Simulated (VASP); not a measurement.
A run of VASP 6.6.1 is set up as follows.

File POSCAR:

```
LiMg2
1.0
    3.4850323346      0.0000000000      0.0000000000
    0.0000000000      3.4850323346      0.0000000000
    0.0000000000      0.0000000000     10.4267567586
Li Mg
2 4
Direct
    0.5000000000      0.5000000000      0.0000000000
    0.0000000000      0.0000000000      0.5000000000
    0.5000000000      0.5000000000      0.3410578180
    0.0000000000      0.0000000000      0.1589421820
    0.0000000000      0.0000000000      0.8410578180
    0.5000000000      0.5000000000      0.6589421820
```

The input INCAR.step1:

```
  PREC = Accurate
  ENCUT = 520
  ISMEAR = 0
  SIGMA = 0.1
  LREAL = F
  LASPH = T
  NELM = 100
  NBANDS = 16
  GGA = PE
  ALGO = Normal
  EDIFF = 1E-4
  LWAVE = T
  LCHARG = F
```

Contents of INCAR.step2:

```
  PREC = Accurate
  ENCUT = 520
  EDIFF = 1E-7
  ISMEAR = 0
  SIGMA = 0.1
  LREAL = F
  LASPH = T
  NELM = 100
  ALGO = Normal
  ISIF = 2
  LWAVE = F
  LCHARG = F
  METAGGA = R2SCAN
  LMIXTAU = T
  NBANDS = 16
  ISTART = 1
```

The input KPOINTS:

```
Automatic mesh
0
Gamma
  10 10 4
```

Potentials or basis: VASP PAW PBE potentials, release 64 (Li_sv, Mg).

The run is started by

```sh
$ cat potpaw_PBE.64/Li_sv/POTCAR potpaw_PBE.64/Mg/POTCAR > POTCAR
$ cp INCAR.step1 INCAR
$ mpirun -np 1 vasp_std > vasp.out
$ cp INCAR.step2 INCAR
$ mpirun -np 1 vasp_std > vasp.out
```

Problem. What does it give for the band gap on the k mesh?

Solution. None (metal or under the smearing width).

Problem. What does it give for the largest force?

Solution. 0.005 eV/Å.

Forces in eV/Å, atoms in the order of the input:
```
Li   0.000  0.000  0.000
Li   0.000  0.000  0.000
Mg   0.000  0.000 -0.005
Mg   0.000  0.000  0.005
Mg   0.000  0.000 -0.005
Mg   0.000  0.000  0.005
```

Caveat: the PAW data sets were made with another functional, which shifts forces and pressure a little.

Cost: the r2SCAN single point behind this (6 atoms in its input) took 7.3 min of wall time on one MPI rank of Intel Xeon Platinum 8488C (Sapphire Rapids). The host was shared with other jobs.
